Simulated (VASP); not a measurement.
# MnRh (Pm-3m) in VASP: further runs

One crystal, MnRh, is run at these levels: PBEsol; tasks: single point.

All numbers are computed with VASP 6.6.1; they aren't measurements. Logs are shortened: lines on timing, memory, paths and dates and some standing lists are left out, and cuts for length are marked.

## Step 1: The cell of the first run

The structure is cubic, space group Pm-3m (No. 221). The conventional cell has a = 2.987 Å, b = 2.987 Å, c = 2.987 Å, α = 90.00°, β = 90.00°, γ = 90.00°. Mn (site symmetry m-3m) has 8 Rh at 2.59 Å as nearest neighbours. Rh (site symmetry m-3m) is surrounded by 8 Mn at 2.59 Å.

## Step 2: Single point, PBEsol, collinear spin, typed start (volume 13.332 Å^3 an atom, total moment held at 3.150 muB a cell)

Contents of INCAR:

```
PREC     = Accurate       # precision mode
ENCUT    = 520            # plane-wave cutoff, eV
EDIFF    = 1E-7           # SCF threshold, eV
ISMEAR   = 0              # smearing method
SIGMA    = 0.15           # smearing width, eV
LREAL    = F              # projectors in reciprocal space
LASPH    = T              # aspherical terms in the spheres
NELM     = 150            # most SCF steps
ALGO     = Fast           # electronic algorithm
ISIF     = 2              # what is computed and relaxed
LWAVE    = F              # write WAVECAR
LCHARG   = T              # write CHGCAR
ISPIN    = 2              # spin polarisation
MAGMOM   = 2.45 0.7       # initial moments
LORBIT   = 11             # projections on sites
NUPDOWN  = 3.15           # fixed moment
LMAXMIX  = 4              # l up to which the mixer works
GGA      = PS             # functional
LELF     = T              # ELF
LVHAR    = T            
NBANDS   = 25             # bands
```

Contents of KPOINTS:

```
Automatic mesh
0
Gamma
  16 16 16
```

Contents of POSCAR:

```
MnRh
1.0
    2.9874929526      0.0000000000      0.0000000000
    0.0000000000      2.9874929526      0.0000000000
    0.0000000000      0.0000000000      2.9874929526
Mn Rh
1 1
Direct
    0.0000000000      0.0000000000      0.0000000000
    0.5000000000      0.5000000000      0.5000000000
```

Potentials or basis: VASP PAW PBE potentials, release 64 (Mn_pv, Rh_pv).

On the command line:

```console
$ cat potpaw_PBE.64/Mn_pv/POTCAR potpaw_PBE.64/Rh_pv/POTCAR > POTCAR
$ mpirun -np 1 vasp_std > vasp.out
```

OUTCAR:

```text
PREC = Accurate
   ENCUT = 520
   EDIFF = 1E-7
   ISMEAR = 0
   LREAL = F
   LASPH = T
   NELM = 150
   ISIF = 2
   ISPIN = 2
   LORBIT = 11
   NUPDOWN = 3.15
   GGA = PS

 ion  position               nearest neighbor table
   1  0.000  0.000  0.000-   2 2.59   2 2.59   2 2.59   2 2.59   2 2.59   2 2.59   2 2.59   2 2.59

   2  0.500  0.500  0.500-   1 2.59   1 2.59   1 2.59   1 2.59   1 2.59   1 2.59   1 2.59   1 2.59

  LATTYP: Found a simple cubic cell.
 ALAT       =     2.9874929526

  Lattice vectors:

 A1 = (   2.9874929526,   0.0000000000,   0.0000000000)
 A2 = (   0.0000000000,   2.9874929526,   0.0000000000)
 A3 = (   0.0000000000,   0.0000000000,   2.9874929526)

Analysis of symmetry for initial positions (statically):
=====================================================================
 Subroutine PRICEL returns:
 Original cell was already a primitive cell.

 Routine SETGRP: Setting up the symmetry group for a
 simple cubic supercell.

 Subroutine GETGRP returns: Found 48 space group operations
 (whereof 48 operations were pure point group operations)
 out of a pool of 48 trial point group operations.

The static configuration has the point symmetry O_h .

Analysis of symmetry for dynamics (positions and initial velocities):
=====================================================================
 Subroutine PRICEL returns:
 Original cell was already a primitive cell.

 Routine SETGRP: Setting up the symmetry group for a
 simple cubic supercell.

 Subroutine GETGRP returns: Found 48 space group operations
 (whereof 48 operations were pure point group operations)
 out of a pool of 48 trial point group operations.

The dynamic configuration has the point symmetry O_h .

Analysis of structural, dynamic, and magnetic symmetry:
=====================================================================
 Subroutine PRICEL returns:
 Original cell was already a primitive cell.

 Routine SETGRP: Setting up the symmetry group for a
 simple cubic supercell.

 Subroutine GETGRP returns: Found 48 space group operations
 (whereof 48 operations were pure point group operations)
 out of a pool of 48 trial point group operations.

The overall configuration has the point symmetry O_h .

 Subroutine INISYM returns: Found 48 space group operations
 (whereof 48 operations are pure point group operations),
 and found     1 'primitive' translations

----------------------------------------------------------------------------------------
[... 110 lines left out ...]
   IALGO  =     68    algorithm
   IMIX   =      4    mixing-type and parameters
     AMIX     =   0.40;   BMIX     =  1.00
     AMIX_MAG =   1.60;   BMIX_MAG =  1.00
  volume/ion in A,a.u.               =      13.33        89.97
  Fermi-wavevector in a.u.,A,eV,Ry     =   1.664002  3.144509 37.673226  2.768904
  Thomas-Fermi vector in A             =   2.750622
   LORBIT       =     11    0 simple, 1 ext, 2 COOP (PROOUT), +10 PAW based schemes
   GGA     = PS    functional components
   LHFCALC =     F    Hartree Fock is set to
   AEXX    =    0.0000 exact exchange contribution
   IVDW    =     0    specifies the selected vdW correction
   LEPSILON=     F    determine dielectric tensor
   LRPA    =     F    only Hartree local field effects (RPA)
 spin polarized calculation
 RMM-DIIS sequential band-by-band and
 Gauss-broadening in eV      SIGMA  =   0.15
  energy-cutoff  :      520.00
  volume of cell :       26.66
 maximum number of plane-waves:       739
 NGX is ok and might be reduce to    24
   NGX = 11   NGY = 11   NGZ = 11

 number of electron      27.9999999 magnetization       3.1500003

 Free energy of the ion-electron system (eV)
  ---------------------------------------------------
  ext. energy  EPLUGINS =         0.00000000
  ---------------------------------------------------
  free energy    TOTEN  =       -17.76692921 eV

  energy without entropy =      -17.72073698  energy(sigma->0) =      -17.74383309

 E-fermi :  10.6864     XC(G=0): -13.6300

 val. band max:       10.6862292545   @ k =   0.3125   0.1250   0.0625
 cond. band min:      10.0297037793   @ k =   0.5000   0.1875   0.1250
 fundamental gap:     -0.6565254752
 Fermi energy:        10.0179055381

 spin component 1

 k-point     1 :       0.0000    0.0000    0.0000
  band No.  band energies     occupation
      1     -39.1241      1.00000
      2     -39.1241      1.00000
      3     -39.1241      1.00000
      4     -36.2646      1.00000
      5     -36.2646      1.00000
      6     -36.2646      1.00000
[... 661 lines left out ...]
     24      28.6310      0.00000
     25      29.8202      0.00000

 [... further k-points ...]

 spin component 2

 k-point     1 :       0.0000    0.0000    0.0000
  band No.  band energies     occupation
      1     -36.2670      1.00000
      2     -36.2670      1.00000
      3     -36.2670      1.00000
      4     -35.8277      1.00000
      5     -35.8277      1.00000
      6     -35.8277      1.00000
[... 661 lines left out ...]
     24      28.9052      0.00000
     25      30.4304      0.00000

 [... further k-points ...]
[... 5 lines left out ...]
  --------------------------------------------------------------------------------------
  -------------------------------------------------------------------------------------
  Total       -0.8506758     -0.8506758     -0.8506758      0.0000000      0.0000000     -0.0000000
  in kB      -51.1156648    -51.1156648    -51.1156648      0.0000000      0.0000000     -0.0000000
  external PRESSURE =     -51.1156648 kB  Pullay stress =       0.0000000 kB

 VOLUME and BASIS-vectors are now :
 -----------------------------------------------------------------------------
  energy-cutoff  :      520.00
  volume of cell :       26.66
      direct lattice vectors                 reciprocal lattice vectors
     2.987492953  0.000000000  0.000000000     0.334728823  0.000000000  0.000000000
     0.000000000  2.987492953  0.000000000     0.000000000  0.334728823  0.000000000
     0.000000000  0.000000000  2.987492953     0.000000000  0.000000000  0.334728823

 POSITION                                       TOTAL-FORCE (eV/Angst)
 -----------------------------------------------------------------------------------
      0.00000      0.00000      0.00000         0.000000      0.000000      0.000000
      1.49375      1.49375      1.49375         0.000000      0.000000      0.000000
 -----------------------------------------------------------------------------------
    total drift:                                0.000000      0.000000     -0.000000

  FREE ENERGIE OF THE ION-ELECTRON SYSTEM (eV)
  ---------------------------------------------------
  free  energy   TOTEN  =       -17.7669292081 eV

  energy  without entropy=      -17.7207369777  energy(sigma->0) =      -17.74383309

 total charge

# of ion       s       p       d       tot
------------------------------------------
    1        0.359   6.304   4.994  11.657
    2        0.410   6.293   7.136  13.839
--------------------------------------------------
tot          0.769  12.597  12.130  25.496

 magnetization (x)

# of ion       s       p       d       tot
------------------------------------------
    1        0.012   0.008   2.918   2.938
    2       -0.021  -0.019   0.192   0.152
--------------------------------------------------
tot         -0.009  -0.011   3.110   3.090
```

stdout:

```text
POSCAR found type information on POSCAR MnRh
 POSCAR found :  2 types and       2 ions
 scaLAPACK will be used
 -----------------------------------------------------------------------------
|                                                                             |
|                                                                             |
|     You enforced a specific xc type in the INCAR file but a different       |
|     I HOPE YOU KNOW WHAT YOU ARE DOING!                                     |
|                                                                             |
 -----------------------------------------------------------------------------

 LDA part: xc-table for (Slater+PW92), standard interpolation
 POSCAR, INCAR and KPOINTS ok, starting setup
 FFT: planning ... GRIDC
 FFT: planning ... GRID_SOFT
 FFT: planning ... GRID
 WAVECAR not read
 entering main loop
WARNING in EDDRMM: call to ZHEGV failed, returncode =   8  4     22
WARNING in EDDRMM: call to ZHEGV failed, returncode =   8  4     23
```

Wall time 6.3 min (1 thread of Intel Xeon 8259CL, shared host); peak memory 0.28 GiB.

Results:

| Item | Value |
| --- | --- |
| Free energy | -17.7669 eV |
| Pressure | -5.1 GPa |
| Net moment | 3.15 μB per cell |
| Site moments | Mn +2.94; Rh +0.15 μB |
| Valence electrons inside the program's atomic spheres | Mn 11.66; Rh 13.84 |

Caveat: the PAW data sets were made with another functional, which shifts forces and pressure a little; the total moment is fixed, so each spin has its own Fermi level.

## Step 3: Single point, PBEsol, collinear spin, typed start (volume 13.332 Å^3 an atom, total moment held at 4.050 muB a cell)

Contents of INCAR:

```
SYSTEM = MnRh
PREC = Accurate
ENCUT = 520
EDIFF = 1E-6
ISMEAR = 0
SIGMA = 0.15
LREAL = .FALSE.
LASPH = .TRUE.
NELM = 150
ALGO = Normal
ISIF = 2
LWAVE = .FALSE.
LCHARG = .FALSE.
ISPIN = 2
MAGMOM = 3.15 0.9
LORBIT = 11
NUPDOWN = 4.05
LMAXMIX = 4
GGA = PS
NBANDS = 25
```

Contents of KPOINTS:

```
Automatic mesh
0
G
  16 16 16
  0 0 0
```

POSCAR is that of step 2.

Potentials or basis: VASP PAW PBE potentials, release 64 (Mn_pv, Rh_pv).

On the command line:

```console
$ cat potpaw_PBE.64/Mn_pv/POTCAR potpaw_PBE.64/Rh_pv/POTCAR > POTCAR
$ mpirun -np 1 vasp_std > vasp.out
```

Wall time 4.3 min (1 thread of Intel Xeon 8259CL, shared host); peak memory 0.28 GiB.

The run converged. Its results:

- Free energy: -18.0002 eV
- Pressure: 0.1 GPa
- Net moment: 4.05 μB per cell
- Site moments: Mn +3.39; Rh +0.56 μB
- Valence electrons inside the program's atomic spheres: Mn 11.64; Rh 13.86

Caveat: the PAW data sets were made with another functional, which shifts forces and pressure a little; the total moment is fixed, so each spin has its own Fermi level.

## Step 4: Single point, PBEsol, collinear spin, typed start (volume 13.332 Å^3 an atom, total moment held at 2.250 muB a cell)

Contents of INCAR:

```
PREC = Accurate
ENCUT = 520
EDIFF = 1E-7
ISMEAR = 0
SIGMA = 0.15
LREAL = False
LASPH = True
NELM = 150
ALGO = Normal
ISIF = 2
LWAVE = False
LCHARG = True
ISPIN = 2
MAGMOM = 1.75 0.5
LORBIT = 11
NUPDOWN = 2.25
LMAXMIX = 4
GGA = PS
LELF = True
LVHAR = True
NBANDS = 25
```

Contents of KPOINTS:

```
regular mesh
0
Gamma
  16 16 16
```

POSCAR is that of step 3.

On the command line:

```console
$ cat potpaw_PBE.64/Mn_pv/POTCAR potpaw_PBE.64/Rh_pv/POTCAR > POTCAR
$ mpirun -np 1 vasp_std > vasp.out
```

Run time: 5.8 min. Hardware: 1 thread of Intel Xeon 8259CL, shared host; peak memory 0.28 GiB.

The run converged. Its results:

| Quantity | Value |
| --- | --- |
| Free energy | -17.4574 eV |
| Pressure | -8.8 GPa |
| Net moment | 2.25 μB per cell |
| Site moments | Mn +2.40; Rh -0.20 μB |
| Valence electrons inside the program's atomic spheres | Mn 11.68; Rh 13.82 |

Caveat: the PAW data sets were made with another functional, which shifts forces and pressure a little; the total moment is fixed, so each spin has its own Fermi level.

## Step 5: Overview

```tsv
fixed moment (μB)	cell	pressure (GPa)	moment (μB)
3.15	volume 13.332 Å^3 an atom, total moment held at 3.150 muB a cell	-5.1	3.15
4.05	volume 13.332 Å^3 an atom, total moment held at 4.050 muB a cell	0.1	4.05
2.25	volume 13.332 Å^3 an atom, total moment held at 2.250 muB a cell	-8.8	2.25
```

Alike in all rows: task single point; level PBEsol; potentials or basis VASP PAW PBE potentials, release 64 (Mn_pv, Rh_pv); spin collinear, typed start; k mesh 16 × 16 × 16; cutoff (eV) 520; smearing gaussian 0.15 eV.

Caveats: the PAW data sets were made with another functional, which shifts forces and pressure a little; the total moment is fixed, so each spin has its own Fermi level.

Absolute energies hang on the potentials; compare differences alone.
